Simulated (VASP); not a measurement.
# LaSi2Pt2 (P4/nmm) in VASP: single point with PBEsol

Aim: the single point of LaSi2Pt2 with PBEsol.

All numbers are computed with VASP 6.6.1; they aren't measurements. Logs are shortened: lines on timing, memory, paths and dates and some standing lists are left out, and cuts for length are marked.

## Step 1: The cell of the first run

The structure is tetragonal, space group P4/nmm (No. 129). Conventional cell: a = 4.266 Å, b = 4.266 Å, c = 9.832 Å, α = 90.00°, β = 90.00°, γ = 90.00°. La (site symmetry 4mm) has 9 Si at 3.21 to 3.80 Å and 9 Pt at 3.25 to 3.58 Å and 4 La at 4.27 Å within 4.3 Å. Within 3.3 Å of Si (site symmetry -4m2) lie 4 Pt at 2.44 Å and 4 Si at 3.02 Å and 4 La at 3.21 Å. Within 3.3 Å of Si (site symmetry 4mm) lie 5 Pt at 2.45 to 2.49 Å and 4 La at 3.26 Å. Pt (site symmetry -4m2) has 4 Si at 2.49 Å and 4 Pt at 3.02 Å and 4 La at 3.30 Å within 3.3 Å. Within 3.3 Å of Pt (site symmetry 4mm) lie 5 Si at 2.44 to 2.45 Å and 4 La at 3.25 Å.

## Step 2: Single point, PBEsol

File INCAR:

```
PREC = Accurate ; ENCUT = 520
EDIFF = 1E-6 ; ISMEAR = 0
SIGMA = 0.1 ; LREAL = False
LASPH = True ; NELM = 80
ALGO = Fast ; ISIF = 2
LWAVE = False ; LCHARG = False
GGA = PS ; NBANDS = 50
```

File KPOINTS:

```
regular mesh
0
Gamma
  8 8 4
```

File POSCAR:

```
LaSi2Pt2
1.0
    4.2658955333      0.0000000000      0.0000000000
    0.0000000000      4.2658955333      0.0000000000
    0.0000000000      0.0000000000      9.8317942544
La Si Pt
2 4 4
Direct
    0.0000000000      0.5000000000      0.2560050398
    0.5000000000      0.0000000000      0.7439949602
    0.0000000000      0.0000000000      0.5000000000
    0.5000000000      0.5000000000      0.5000000000
    0.0000000000      0.5000000000      0.8694629890
    0.5000000000      0.0000000000      0.1305370110
    0.0000000000      0.0000000000      0.0000000000
    0.5000000000      0.5000000000      0.0000000000
    0.0000000000      0.5000000000      0.6204744413
    0.5000000000      0.0000000000      0.3795255587
```

Potentials or basis: VASP PAW PBE potentials, release 64 (La, Si, Pt).

On the command line:

```console
$ cat potpaw_PBE.64/La/POTCAR potpaw_PBE.64/Si/POTCAR potpaw_PBE.64/Pt/POTCAR > POTCAR
$ mpirun -np 1 vasp_std > vasp.out
```

OUTCAR:

```text
PREC = Accurate
   ENCUT = 520
   EDIFF = 1E-6
   ISMEAR = 0
   LREAL = False
   LASPH = True
   NELM = 80
   ISIF = 2
   GGA = PS

 ion  position               nearest neighbor table
   1  0.000  0.500  0.256-   3 3.21   4 3.21   3 3.21   4 3.21  10 3.25  10 3.25  10 3.25  10 3.25
                             6 3.26   6 3.26   6 3.26   6 3.26   8 3.30   8 3.30   7 3.30   7 3.30
   2  0.500  0.000  0.744-   3 3.21   4 3.21   4 3.21   3 3.21   9 3.25   9 3.25   9 3.25   9 3.25
                             5 3.26   5 3.26   5 3.26   5 3.26   7 3.30   8 3.30   7 3.30   8 3.30
   3  0.000  0.000  0.500-   9 2.44  10 2.44   9 2.44  10 2.44   4 3.02   4 3.02   4 3.02   4 3.02
                             2 3.21   1 3.21   2 3.21   1 3.21
   4  0.500  0.500  0.500-   9 2.44  10 2.44  10 2.44   9 2.44   3 3.02   3 3.02   3 3.02   3 3.02
                             1 3.21   2 3.21   2 3.21   1 3.21
   5  0.000  0.500  0.869-   9 2.45   8 2.49   7 2.49   7 2.49   8 2.49   2 3.26   2 3.26   2 3.26
                             2 3.26
   6  0.500  0.000  0.131-  10 2.45   8 2.49   7 2.49   8 2.49   7 2.49   1 3.26   1 3.26   1 3.26
                             1 3.26
   7  0.000  0.000  0.000-   5 2.49   6 2.49   5 2.49   6 2.49   8 3.02   8 3.02   8 3.02   8 3.02
                             2 3.30   1 3.30   2 3.30   1 3.30
   8  0.500  0.500  0.000-   5 2.49   6 2.49   6 2.49   5 2.49   7 3.02   7 3.02   7 3.02   7 3.02
                             1 3.30   2 3.30   2 3.30   1 3.30
   9  0.000  0.500  0.620-   3 2.44   4 2.44   3 2.44   4 2.44   5 2.45   2 3.25   2 3.25   2 3.25
                             2 3.25   1 3.58
  10  0.500  0.000  0.380-   3 2.44   4 2.44   4 2.44   3 2.44   6 2.45   1 3.25   1 3.25   1 3.25
                             1 3.25   2 3.58

  LATTYP: Found a simple tetragonal cell.
 ALAT       =     4.2658955333
 C/A-ratio  =     2.3047433247

  Lattice vectors:

 A1 = (   4.2658955333,   0.0000000000,   0.0000000000)
 A2 = (   0.0000000000,   4.2658955333,   0.0000000000)
 A3 = (   0.0000000000,   0.0000000000,   9.8317942544)

Analysis of symmetry for initial positions (statically):
=====================================================================
 Subroutine PRICEL returns:
 Original cell was already a primitive cell.

 Routine SETGRP: Setting up the symmetry group for a
 simple tetragonal supercell.

 Subroutine GETGRP returns: Found 16 space group operations
 (whereof  8 operations were pure point group operations)
 out of a pool of 16 trial point group operations.

The static configuration has the point symmetry D_2d.
 The point group associated with its full space group is D_4h.

Analysis of symmetry for dynamics (positions and initial velocities):
=====================================================================
 Subroutine PRICEL returns:
 Original cell was already a primitive cell.

 Routine SETGRP: Setting up the symmetry group for a
 simple tetragonal supercell.

 Subroutine GETGRP returns: Found 16 space group operations
 (whereof  8 operations were pure point group operations)
 out of a pool of 16 trial point group operations.

The dynamic configuration has the point symmetry D_2d.
 The point group associated with its full space group is D_4h.

 Subroutine INISYM returns: Found 16 space group operations
 (whereof  8 operations are pure point group operations),
 and found     1 'primitive' translations

----------------------------------------------------------------------------------------

                                     Primitive cell

  volume of cell :     178.9177

  direct lattice vectors                    reciprocal lattice vectors
     4.265895533  0.000000000  0.000000000     0.234417367  0.000000000  0.000000000
     0.000000000  4.265895533  0.000000000     0.000000000  0.234417367  0.000000000
     0.000000000  0.000000000  9.831794254     0.000000000  0.000000000  0.101710835

  length of vectors
     4.265895533  4.265895533  9.831794254     0.234417367  0.234417367  0.101710835

  position of ions in fractional coordinates (direct lattice)
     0.000000000  0.500000000  0.256005040
     0.500000000  0.000000000  0.743994960
     0.000000000  0.000000000  0.500000000
     0.500000000  0.500000000  0.500000000
     0.000000000  0.500000000  0.869462989
     0.500000000  0.000000000  0.130537011
     0.000000000  0.000000000  0.000000000
     0.500000000  0.500000000  0.000000000
     0.000000000  0.500000000  0.620474441
     0.500000000  0.000000000  0.379525559

[... 25 lines left out ...]
     0.000000000  0.029302171  0.000000000     0.000000000  0.125000000  0.000000000
     0.000000000  0.000000000  0.025427709     0.000000000  0.000000000  0.250000000

  Length of vectors
     0.029302171  0.029302171  0.025427709

  Shift w.r.t. Gamma in fractional coordinates (k-lattice)
     0.000000000  0.000000000  0.000000000

 Subroutine IBZKPT returns following result:
 ===========================================

 Found     45 irreducible k-points:

 Following reciprocal coordinates:
            Coordinates               Weight
  0.000000  0.000000  0.000000      1.000000
  0.125000  0.000000  0.000000      4.000000
  0.250000  0.000000  0.000000      4.000000
  0.375000  0.000000  0.000000      4.000000
  0.500000  0.000000  0.000000      2.000000
  0.125000  0.125000  0.000000      4.000000
[... 16 lines left out ...]
  0.375000  0.125000  0.250000     16.000000
  0.500000  0.125000  0.250000      8.000000
 [... further k-points ...]
   k-points           NKPTS =     45   k-points in BZ     NKDIM =     45   number of bands    NBANDS=     50
   number of dos      NEDOS =    301   number of ions     NIONS =     10
   total plane-waves  NPLWV =  81920
   dimension x,y,z NGX =    32 NGY =   32 NGZ =   80
   dimension x,y,z NGXF=    64 NGYF=   64 NGZF=  160
   ions per type =               2   4   4
   NGX,Y,Z   is equivalent  to a cutoff of  12.47, 12.47, 13.53 a.u.
   NGXF,Y,Z  is equivalent  to a cutoff of  24.94, 24.94, 27.05 a.u.
 SYSTEM =  unknown system
   PREC   = accura    normal or accurate (medium, high low for compatibility)
   ISTART =      0    job   : 0-new  1-cont  2-samecut
   ICHARG =      2    charge: 1-file 2-atom 10-const
   ISPIN  =      1    spin polarized calculation?
   LNONCOLLINEAR =      F non collinear calculations
   LSORBIT =      F    spin-orbit coupling
   LASPH  =      T    aspherical Exc in radial PAW
   ENCUT  =  520.0 eV  38.22 Ry    6.18 a.u.   7.93  7.93 18.28*2*pi/ulx,y,z
   NELM   =     80;   NELMIN=  2; NELMDL= -5     # of ELM steps
   EDIFF  = 0.1E-05   stopping-criterion for ELM
   LREAL  =      F    real-space projection
   EDIFFG = 0.1E-04   stopping-criterion for IOM
   NSW    =      0    number of steps for IOM
   IBRION =     -1    ionic relax: 0-MD 1-quasi-New 2-CG
   NFREE  =      0    steps in history (QN), initial steepest desc. (CG)
   ISIF   =      2    stress and relaxation
   ISYM   =      2    0-nonsym 1-usesym 2-fastsym
   POTIM  = 0.5000    time-step for ionic-motion
   TEBEG  =    0.0;   TEEND  =   0.0 temperature during run
   PSTRESS=    0.0 pullay stress
   NELECT =      78.0000    total number of electrons
   NUPDOWN=      -1.0000    fix difference up-down
   EMIN   =  10.00;   EMAX   =-10.00  energy-range for DOS
   EFERMI =   0.00;   METHOD = LEGACY
   ISMEAR =     0;   SIGMA  =   0.10  broadening in eV -4-tet -1-fermi 0-gaus
   EFERMI_NEDOS =   21; number of points for ismear=-14 and -15
   IALGO  =     68    algorithm
   IMIX   =      4    mixing-type and parameters
     AMIX     =   0.40;   BMIX     =  1.00
     AMIX_MAG =   1.60;   BMIX_MAG =  1.00
  volume/ion in A,a.u.               =      17.89       120.74
  Fermi-wavevector in a.u.,A,eV,Ry     =   1.241334  2.345781 20.965352  1.540910
  Thomas-Fermi vector in A             =   2.375736
   LORBIT       =      0    0 simple, 1 ext, 2 COOP (PROOUT), +10 PAW based schemes
   GGA     = PS    functional components
   LHFCALC =     F    Hartree Fock is set to
   AEXX    =    0.0000 exact exchange contribution
   IVDW    =     0    specifies the selected vdW correction
   LEPSILON=     F    determine dielectric tensor
   LRPA    =     F    only Hartree local field effects (RPA)
 non-spin polarized calculation
 RMM-DIIS sequential band-by-band and
 Gauss-broadening in eV      SIGMA  =   0.10
  energy-cutoff  :      520.00
  volume of cell :      178.92
 maximum number of plane-waves:      4842
 NGX is ok and might be reduce to    32
   NGX = 15   NGY = 15   NGZ = 37

 number of electron      78.0000002 magnetization

 Free energy of the ion-electron system (eV)
  ---------------------------------------------------
  ext. energy  EPLUGINS =         0.00000000
  ---------------------------------------------------
  free energy    TOTEN  =       -73.26018301 eV

  energy without entropy =      -73.23292301  energy(sigma->0) =      -73.24655301

 E-fermi :  10.2145     XC(G=0): -11.7575

 val. band max:       10.2092060032   @ k =   0.3750   0.0000   0.0000
 cond. band min:      10.2158567175   @ k =   0.3750   0.2500   0.2500
 fundamental gap:      0.0066507144
 Fermi energy:        10.2145358547

 k-point     1 :       0.0000    0.0000    0.0000
  band No.  band energies     occupation
      1     -21.8819      2.00000
      2     -21.8787      2.00000
      3      -6.0792      2.00000
      4      -5.8743      2.00000
      5      -5.5963      2.00000
      6      -5.5963      2.00000
[... 1261 lines left out ...]
     49      12.9624      0.00000
     50      13.0150      0.00000

 [... further k-points ...]

------------------------ aborting loop because EDIFF is reached ----------------------------------------

  FORCE on cell =-STRESS in cart. coord.  units (eV):
  Direction    XX          YY          ZZ          XY          YZ          ZX
  --------------------------------------------------------------------------------------
  -------------------------------------------------------------------------------------
  Total       -0.0482559     -0.0482559     -0.0618122      0.0000000      0.0000000      0.0000000
  in kB       -0.4321232     -0.4321232     -0.5535182      0.0000000      0.0000000      0.0000000
  external PRESSURE =      -0.4725882 kB  Pullay stress =       0.0000000 kB

 VOLUME and BASIS-vectors are now :
 -----------------------------------------------------------------------------
  energy-cutoff  :      520.00
  volume of cell :      178.92
      direct lattice vectors                 reciprocal lattice vectors
     4.265895533  0.000000000  0.000000000     0.234417367  0.000000000  0.000000000
     0.000000000  4.265895533  0.000000000     0.000000000  0.234417367  0.000000000
     0.000000000  0.000000000  9.831794254     0.000000000  0.000000000  0.101710835

 POSITION                                       TOTAL-FORCE (eV/Angst)
 -----------------------------------------------------------------------------------
      0.00000      2.13295      2.51699         0.000000      0.000000     -0.006842
      2.13295      0.00000      7.31481        -0.000000     -0.000000      0.006842
      0.00000      0.00000      4.91590         0.000000      0.000000      0.000000
      2.13295      2.13295      4.91590         0.000000      0.000000      0.000000
      0.00000      2.13295      8.54838         0.000000      0.000000     -0.002335
      2.13295      0.00000      1.28341         0.000000      0.000000      0.002335
      0.00000      0.00000      0.00000         0.000000      0.000000      0.000000
      2.13295      2.13295      0.00000         0.000000     -0.000000      0.000000
      0.00000      2.13295      6.10038         0.000000      0.000000      0.012023
      2.13295      0.00000      3.73142        -0.000000      0.000000     -0.012023
 -----------------------------------------------------------------------------------
    total drift:                                0.000000     -0.000000      0.000000

  FREE ENERGIE OF THE ION-ELECTRON SYSTEM (eV)
  ---------------------------------------------------
  free  energy   TOTEN  =       -73.2601830080 eV

  energy  without entropy=      -73.2329230089  energy(sigma->0) =      -73.24655301
```

Wall time 65 min (1 thread of Intel Xeon 8259CL, shared host); peak memory 0.53 GiB.

What came out:

```yaml
Free_energy: -73.2602 eV
Pressure: 0.0 GPa
Largest_force: 0.012 eV/Å
Band_gap_on_the_k_mesh: zero (bands 39 and 40 overlap by 2.28 eV)
```

Forces on the atoms (eV/Å):
```
La   0.000  0.000 -0.007
La   0.000  0.000  0.007
Si   0.000  0.000  0.000
Si   0.000  0.000  0.000
Si   0.000  0.000 -0.002
Si   0.000  0.000  0.002
Pt   0.000  0.000  0.000
Pt   0.000  0.000  0.000
Pt   0.000  0.000  0.012
Pt   0.000  0.000 -0.012
```

Caveat: the PAW data sets were made with another functional, which shifts forces and pressure a little; spin-orbit coupling is left out, which moves the levels of the heavy elements.
